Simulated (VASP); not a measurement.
# MnAs: structure and properties in VASP

How well does r2SCAN reproduce what experiment finds for MnAs? The cell is relaxed first, and properties follow on it. The steps: magnetic order: ferromagnetic, magnetic order: antiferromagnetic within the cell, magnetic order: antiferromagnetic, q = (0, 0, 1/2), magnetic order: antiferromagnetic, q = (1/2, 1/2, 1/2), magnetic order: antiferromagnetic, q = (1/2, 1/2, 0), the orders side by side, relaxing cell and atoms (r2SCAN), single point with fields (r2SCAN), band structure (r2SCAN), density of states (r2SCAN), zone-centre phonons (r2SCAN) and optical spectrum (r2SCAN). The start is a computed cell from the Materials Project.

Calculated with VASP 6.6.1; r2SCAN, spin-polarised from a ferromagnetic start; plane waves and PAW (Mn_pv, As), in the first sound run; inputs show where later runs differ.

The experiments to compare with:

“Local Symmetry Deviation from the Average Structure of MnAs Revealed by Pair Distribution Function” (2024, pmc:11337163) reports for MnAs, hexagonal NiAs-type (alpha), by synchrotron powder XRD, Rietveld (phase-pure powder from solid-state synthesis, 298 K): lattice constant a (a of hexagonal cell) 3.72132 ± 3e-05 Å [room-temperature average structure; PDF shows local orthorhombic distortion]; lattice constant c (c of hexagonal cell) 5.70548 ± 2e-05 Å [room-temperature average structure; PDF shows local orthorhombic distortion].

“Tunable Second-Order Structural Transition in As-Deficient MnAs” (2024, arxiv:2408.07781) quotes from earlier work for MnAs, hexagonal NiAs-type (stoichiometric single crystal from earlier work, 0 K): moment of Mn (saturation moment per Mn at 0 K, earlier single crystal) 3.4 ± 0.03 μB [literature value quoted from ref. [15]; 0 K value is necessarily extrapolated].

## (1) The starting structure

The structure is hexagonal, space group P6_3/mmc (No. 194). Conventional cell: a = 3.747 Å, b = 3.747 Å, c = 5.716 Å, α = 90.00°, β = 90.00°, γ = 120.00°. Nearest to Mn lie 6 As at 2.59 Å and 2 Mn at 2.86 Å. Nearest to As lie 6 Mn at 2.59 Å. Farther neighbours are not listed.

As a file:

```cif
data_structure
_symmetry_space_group_name_H-M 'P6_3/mmc'
_symmetry_Int_Tables_number 194
_cell_length_a 3.7475
_cell_length_b 3.7475
_cell_length_c 5.7162
_cell_angle_alpha 90.000
_cell_angle_beta 90.000
_cell_angle_gamma 120.000
_cell_volume 69.52
loop_
_atom_site_label
_atom_site_type_symbol
_atom_site_symmetry_multiplicity
_atom_site_Wyckoff_symbol
_atom_site_fract_x
_atom_site_fract_y
_atom_site_fract_z
_atom_site_occupancy
Mn1 Mn 2 a 0.00000 0.00000 0.00000 1
As1 As 2 c 0.66667 0.33333 0.75000 1
```

## (2) Magnetic order: ferromagnetic

The properties of a magnet depend on its order, so a few collinear patterns are compared first on the cell as listed, beginning with all moments parallel. r2SCAN adds the kinetic-energy density, costs more than a GGA and is run with LASPH.

Contents of INCAR:

```
SYSTEM = MnAs
PREC = Accurate
ENCUT = 400
EDIFF = 1E-06
NELM = 100
ISMEAR = 0
SIGMA = 0.05
LREAL = .FALSE.
ALGO = Normal
METAGGA = R2SCAN
LASPH = .TRUE.
NBANDS = 31
ISPIN = 2
MAGMOM = 4 4 0 0
LMAXMIX = 4
LORBIT = 11
LWAVE = .FALSE.
LCHARG = .FALSE.
KPAR = 8
ISIF = 2
```

Contents of POSCAR:

```
MnAs
1.0
    3.7474839740      0.0000000000      0.0000000000
   -1.8737419870      3.2454163217      0.0000000000
    0.0000000000      0.0000000000      5.7162292751
Mn As
2 2
Direct
    0.0000000000      0.0000000000      0.0000000000
    0.0000000000      0.0000000000      0.5000000000
    0.6666666700      0.3333333300      0.7500000000
    0.3333333300      0.6666666700      0.2500000000
```

Contents of KPOINTS:

```
Automatic mesh
0
Gamma
7 7 4
0 0 0
```

The projector-augmented-wave data sets are Mn_pv and As (PBE family, release 64).

Started as:

```bash
mpirun -np 8 vasp_std
```

Output:

```text
[banner, memory and clock lines left out]
running    8 mpi-ranks, on    1 nodes
 distrk:  each k-point on    1 cores,    8 groups
 distr:  one band on    1 cores,    1 groups

 POSCAR found type information on POSCAR MnAs
 POSCAR found :  2 types and       4 ions
|                                                                             |
|           W    W    AA    RRRRR   N    N  II  N    N   GGGG   !!!           |
|           W    W   A  A   R    R  NN   N  II  NN   N  G    G  !!!           |
|           W    W  A    A  R    R  N N  N  II  N N  N  G       !!!           |
|           W WW W  AAAAAA  RRRRR   N  N N  II  N  N N  G  GGG   !            |
|           WW  WW  A    A  R   R   N   NN  II  N   NN  G    G                |
|           W    W  A    A  R    R  N    N  II  N    N   GGGG   !!!           |
|                                                                             |
|     For optimal performance we recommend to set                             |
|       NCORE = 2 up to number-of-cores-per-socket                            |
|     NCORE specifies how many cores store one orbital (NPAR=cpu/NCORE).      |
|     This setting can greatly improve the performance of VASP for DFT.       |
|     The default, NCORE=1 might be grossly inefficient on modern             |
|     multi-core architectures or massively parallel machines. Do your        |
|     Unfortunately you need to use the default for GW and RPA                |
|     calculations (for HF NCORE is supported but not extensively tested      |
|     yet).                                                                   |
|                                                                             |

|                                                                             |
|               ----> ADVICE to this user running VASP <----                  |
|                                                                             |
|     You enforced a specific xc type in the INCAR file but a different       |
|     [... a line on the potential file left out ...]
|     I HOPE YOU KNOW WHAT YOU ARE DOING!                                     |
|                                                                             |

 LDA part: xc-table for (None), standard interpolation
 POSCAR, INCAR and KPOINTS ok, starting setup
 FFT: planning ... GRIDC
 FFT: planning ... GRID_SOFT
 FFT: planning ... GRID
 WAVECAR not read
 entering main loop
       N       E                     dE             d eps       ncg     rms          rms(c)
DAV:   1     0.272918945023E+03    0.27292E+03   -0.17695E+04  3288   0.107E+03
DAV:   2    -0.516427619972E+02   -0.32456E+03   -0.30872E+03  3109   0.333E+02
DAV:   3    -0.688963086221E+02   -0.17254E+02   -0.16974E+02  3480   0.862E+01
DAV:   4    -0.691517828890E+02   -0.25547E+00   -0.25526E+00  3165   0.105E+01
DAV:   5    -0.691557253926E+02   -0.39425E-02   -0.39424E-02  3502   0.139E+00    0.175E+01
DAV:   6    -0.624297256119E+02    0.67260E+01   -0.26517E+01  3256   0.571E+01    0.206E+01
DAV:   7    -0.605749605791E+02    0.18548E+01   -0.65431E+00  3298   0.293E+01    0.699E+00
DAV:   8    -0.608373292738E+02   -0.26237E+00   -0.41106E-01  3305   0.449E+00    0.450E+00
DAV:   9    -0.607800956191E+02    0.57234E-01   -0.21270E-01  3257   0.380E+00    0.249E+00
DAV:  10    -0.608409971213E+02   -0.60902E-01   -0.51946E-02  3179   0.183E+00    0.140E+00
DAV:  11    -0.608612566458E+02   -0.20260E-01   -0.20311E-02  3279   0.121E+00    0.273E-01
DAV:  12    -0.608620283521E+02   -0.77171E-03   -0.23962E-03  3123   0.288E-01    0.125E-01
DAV:  13    -0.608619721033E+02    0.56249E-04   -0.28802E-04  3395   0.129E-01    0.723E-02
DAV:  14    -0.608620834154E+02   -0.11131E-03   -0.10447E-04  3095   0.813E-02    0.318E-02
DAV:  15    -0.608621470189E+02   -0.63603E-04   -0.16855E-05  3369   0.328E-02    0.868E-03
DAV:  16    -0.608621346988E+02    0.12320E-04   -0.20746E-06  2596   0.824E-03    0.551E-03
DAV:  17    -0.608621313789E+02    0.33199E-05   -0.46005E-07  1607   0.589E-03    0.157E-03
DAV:  18    -0.608621319615E+02   -0.58258E-06   -0.65471E-08  1551   0.182E-03
   1 F= -.60862132E+02 E0= -.60861135E+02  d E =-.199488E-02  mag=     7.3475
```

Run time: 1.7 min. Hardware: 8 MPI ranks of AMD EPYC 7R43, shared host; peak memory 1.5 GiB; 11 min of CPU time.

Lines that name or quote the potential files are left out of all logs, and their timing lines are given in words.

Parts of OUTCAR (step 2):

```text
ion  position               nearest neighbor table
   1  0.000  0.000  0.000-   3 2.59   4 2.59   4 2.59   3 2.59   3 2.59   4 2.59   2 2.86   2 2.86

  LATTYP: Found a hexagonal cell.
 ALAT       =     3.7474839740
 C/A-ratio  =     1.5253512263

 Subroutine GETGRP returns: Found 24 space group operations
 (whereof 12 operations were pure point group operations)

The static configuration has the point symmetry D_3d.
 The point group associated with its full space group is D_6h.

 Found     24 irreducible k-points:

   k-points           NKPTS =     24   k-points in BZ     NKDIM =     24   number of bands    NBANDS=     31

   dimension x,y,z NGX =    24 NGY =   24 NGZ =   40
   dimension x,y,z NGXF=    48 NGYF=   48 NGZF=   80

   ENCUT  =  400.0 eV  29.40 Ry    5.42 a.u.   6.11  6.11  9.32*2*pi/ulx,y,z

   NELECT =      36.0000    total number of electrons

 k-points in reciprocal lattice and weights: Automatic mesh
   0.00000000  0.00000000  0.00000000       0.005
   0.14285714 -0.00000000  0.00000000       0.031
   0.28571429 -0.00000000  0.00000000       0.031
   0.42857143 -0.00000000  0.00000000       0.031
   0.14285714  0.14285714  0.00000000       0.031
   0.28571429  0.14285714  0.00000000       0.061
   0.42857143  0.14285714  0.00000000       0.031
   0.28571429  0.28571429  0.00000000       0.031
   0.00000000  0.00000000  0.25000000       0.010
[...]
0.42857143  0.14285714  0.50000000       0.031
   0.28571429  0.28571429  0.50000000       0.031

 average (electrostatic) potential at core
       1 -73.8373       2 -73.8373       3 -52.5037       4 -52.5037

 E-fermi :   6.7094

 spin component 1
 k-point     1 :       0.0000    0.0000    0.0000
  band No.  band energies     occupation
    ...
     15       2.9892      1.00000
     16       2.9896      1.00000
     17       3.7663      1.00000
     18       3.7664      1.00000
     19       5.0712      1.00000
     20       7.0243      0.00000
     21       7.0243      0.00000
     22       8.0954      0.00000
     23       9.0343      0.00000
     24       9.0344      0.00000
    ...

 k-point     2 :       0.1429   -0.0000    0.0000
  band No.  band energies     occupation
    ...
     17       3.6830      1.00000
     18       3.7596      1.00000
     19       5.0255      1.00000
     20       5.5926      1.00000
     21       6.4990      1.00000
     22       7.7763      0.00000
     23       8.2935      0.00000
     24       9.0932      0.00000
     25      11.7020      0.00000
     26      12.9104      0.00000
    ...

 k-point     3 :       0.2857   -0.0000    0.0000
  band No.  band energies     occupation
    ...
     18       3.7444      1.00000
     19       4.1449      1.00000
     20       4.8295      1.00000
     21       5.4461      1.00000
     22       6.2648      1.00000
     23       8.1344      0.00000
     24       9.2436      0.00000
     25      11.4280      0.00000
     26      12.4246      0.00000
     27      12.6128      0.00000
    ...

 k-point     4 :       0.4286   -0.0000    0.0000
  band No.  band energies     occupation
    ...
     18       3.6319      1.00000
     19       3.7336      1.00000
     20       4.2264      1.00000
     21       4.5136      1.00000
     22       5.3247      1.00000
     23       7.2593      0.00000
     24       9.3553      0.00000
     25      11.2233      0.00000
     26      11.6419      0.00000
     27      12.3009      0.00000
    ...

 k-point     5 :       0.1429    0.1429    0.0000
  band No.  band energies     occupation
    ...
     17       3.5966      1.00000
     18       3.7424      1.00000
     19       4.3938      1.00000
     20       4.9286      1.00000
     21       5.2960      1.00000
     22       7.8031      0.00000
     23       7.9523      0.00000
     24       8.3210      0.00000
     25      12.2900      0.00000
     26      13.0710      0.00000
    ...

 k-point     6 :       0.2857    0.1429    0.0000
  band No.  band energies     occupation
    ...
     18       3.6291      1.00000
     19       3.7286      1.00000
     20       4.3359      1.00000
     21       4.6774      1.00000
     22       6.3806      1.00000
     23       7.5678      0.00000
     24       7.9377      0.00000
     25      10.7884      0.00000
     26      12.5313      0.00000
     27      13.5605      0.00000
    ...

  Total       -0.1292284     -0.1292284     -0.0979511      0.0000000      0.0000000      0.0000000
  in kB       -2.9781648     -2.9781648     -2.2573572      0.0000000      0.0000000      0.0000000
  external PRESSURE =      -2.7378956 kB  Pullay stress =       0.0000000 kB

  energy-cutoff  :      400.00
  volume of cell :       69.52
      direct lattice vectors                 reciprocal lattice vectors
     3.747483974  0.000000000  0.000000000     0.266845704  0.154063439  0.000000000
    -1.873741987  3.245416322  0.000000000     0.000000000  0.308126878  0.000000000
     0.000000000  0.000000000  5.716229275     0.000000000  0.000000000  0.174940499

 POSITION                                       TOTAL-FORCE (eV/Angst)
 -----------------------------------------------------------------------------------
      0.00000      0.00000      0.00000         0.000000      0.000000      0.000000
      0.00000      0.00000      2.85811         0.000000      0.000000      0.000000
      1.87374      1.08181      4.28717        -0.000000      0.000000      0.000000
     -0.00000      2.16361      1.42906         0.000000     -0.000000     -0.000000
 -----------------------------------------------------------------------------------
    total drift:                                0.000000     -0.000000     -0.000000

  FREE ENERGIE OF THE ION-ELECTRON SYSTEM (eV)
  ---------------------------------------------------
  free  energy   TOTEN  =       -60.8621319615 eV

  energy  without entropy=      -60.8601370844  energy(sigma->0) =      -60.86113452

 total charge
# of ion       s       p       d       tot
------------------------------------------
    1        0.296   6.244   4.970  11.511
    2        0.296   6.244   4.970  11.511
    3        1.236   1.575   0.042   2.853
    4        1.236   1.575   0.042   2.853
--------------------------------------------------
tot          3.065  15.637  10.025  28.728

 magnetization (x)
# of ion       s       p       d       tot
------------------------------------------
    1        0.042   0.034   3.706   3.783
    2        0.042   0.034   3.706   3.783
    3        0.021  -0.199   0.009  -0.169
    4        0.021  -0.199   0.009  -0.169
--------------------------------------------------
tot          0.126  -0.329   7.430   7.227

[... 6 further parts left out ...]
```

The k-mesh is coarse for a metal. The PAW data sets were made with PBE, which is usual practice but a small mismatch for other functionals.

This step gave:

```
SCF cycles                                        : 18
electrons                                         : 36
bands                                             : 31
irreducible k-points                              : 24
symmetry operations                               : 24
free energy (TOTEN)                               : -60.8621 eV
energy at zero smearing                           : -60.8611 eV
Fermi energy                                      : 6.709 eV
pressure                                          : -0.2738 GPa
moment of the cell, from the last line of the log : 7.348 μB
metallic                                          : yes
```

Spin moment in the PAW sphere by atom:

```csv
atom,spin moment in the PAW sphere (μB)
Mn1,3.78
Mn2,3.78
As3,-0.17
As4,-0.17
```

The run ends ferromagnetic with a largest moment of 3.78 μB, and the mesh shows no gap.

[end of part 1 of 7]

[Lines on the potential files, build, host, timing and source positions are cut from VASP's logs without a mark.]

[Logs are printed without paths, hosts, clocks, repeated set-up lines and the standing remarks that a program may print on its own settings, such as how far it seeks lower states.]

[Hosts, paths, dates, database ids (printed as entryN), source tags and the programs' standing remarks are cut or masked in the printed files.]

[A measured line is paired with the nearest computed mode of its activity, which favours agreement.]

[In band tables of VASP the shares of atoms and orbitals are scaled to a sum of 1 inside the atoms' spheres.]
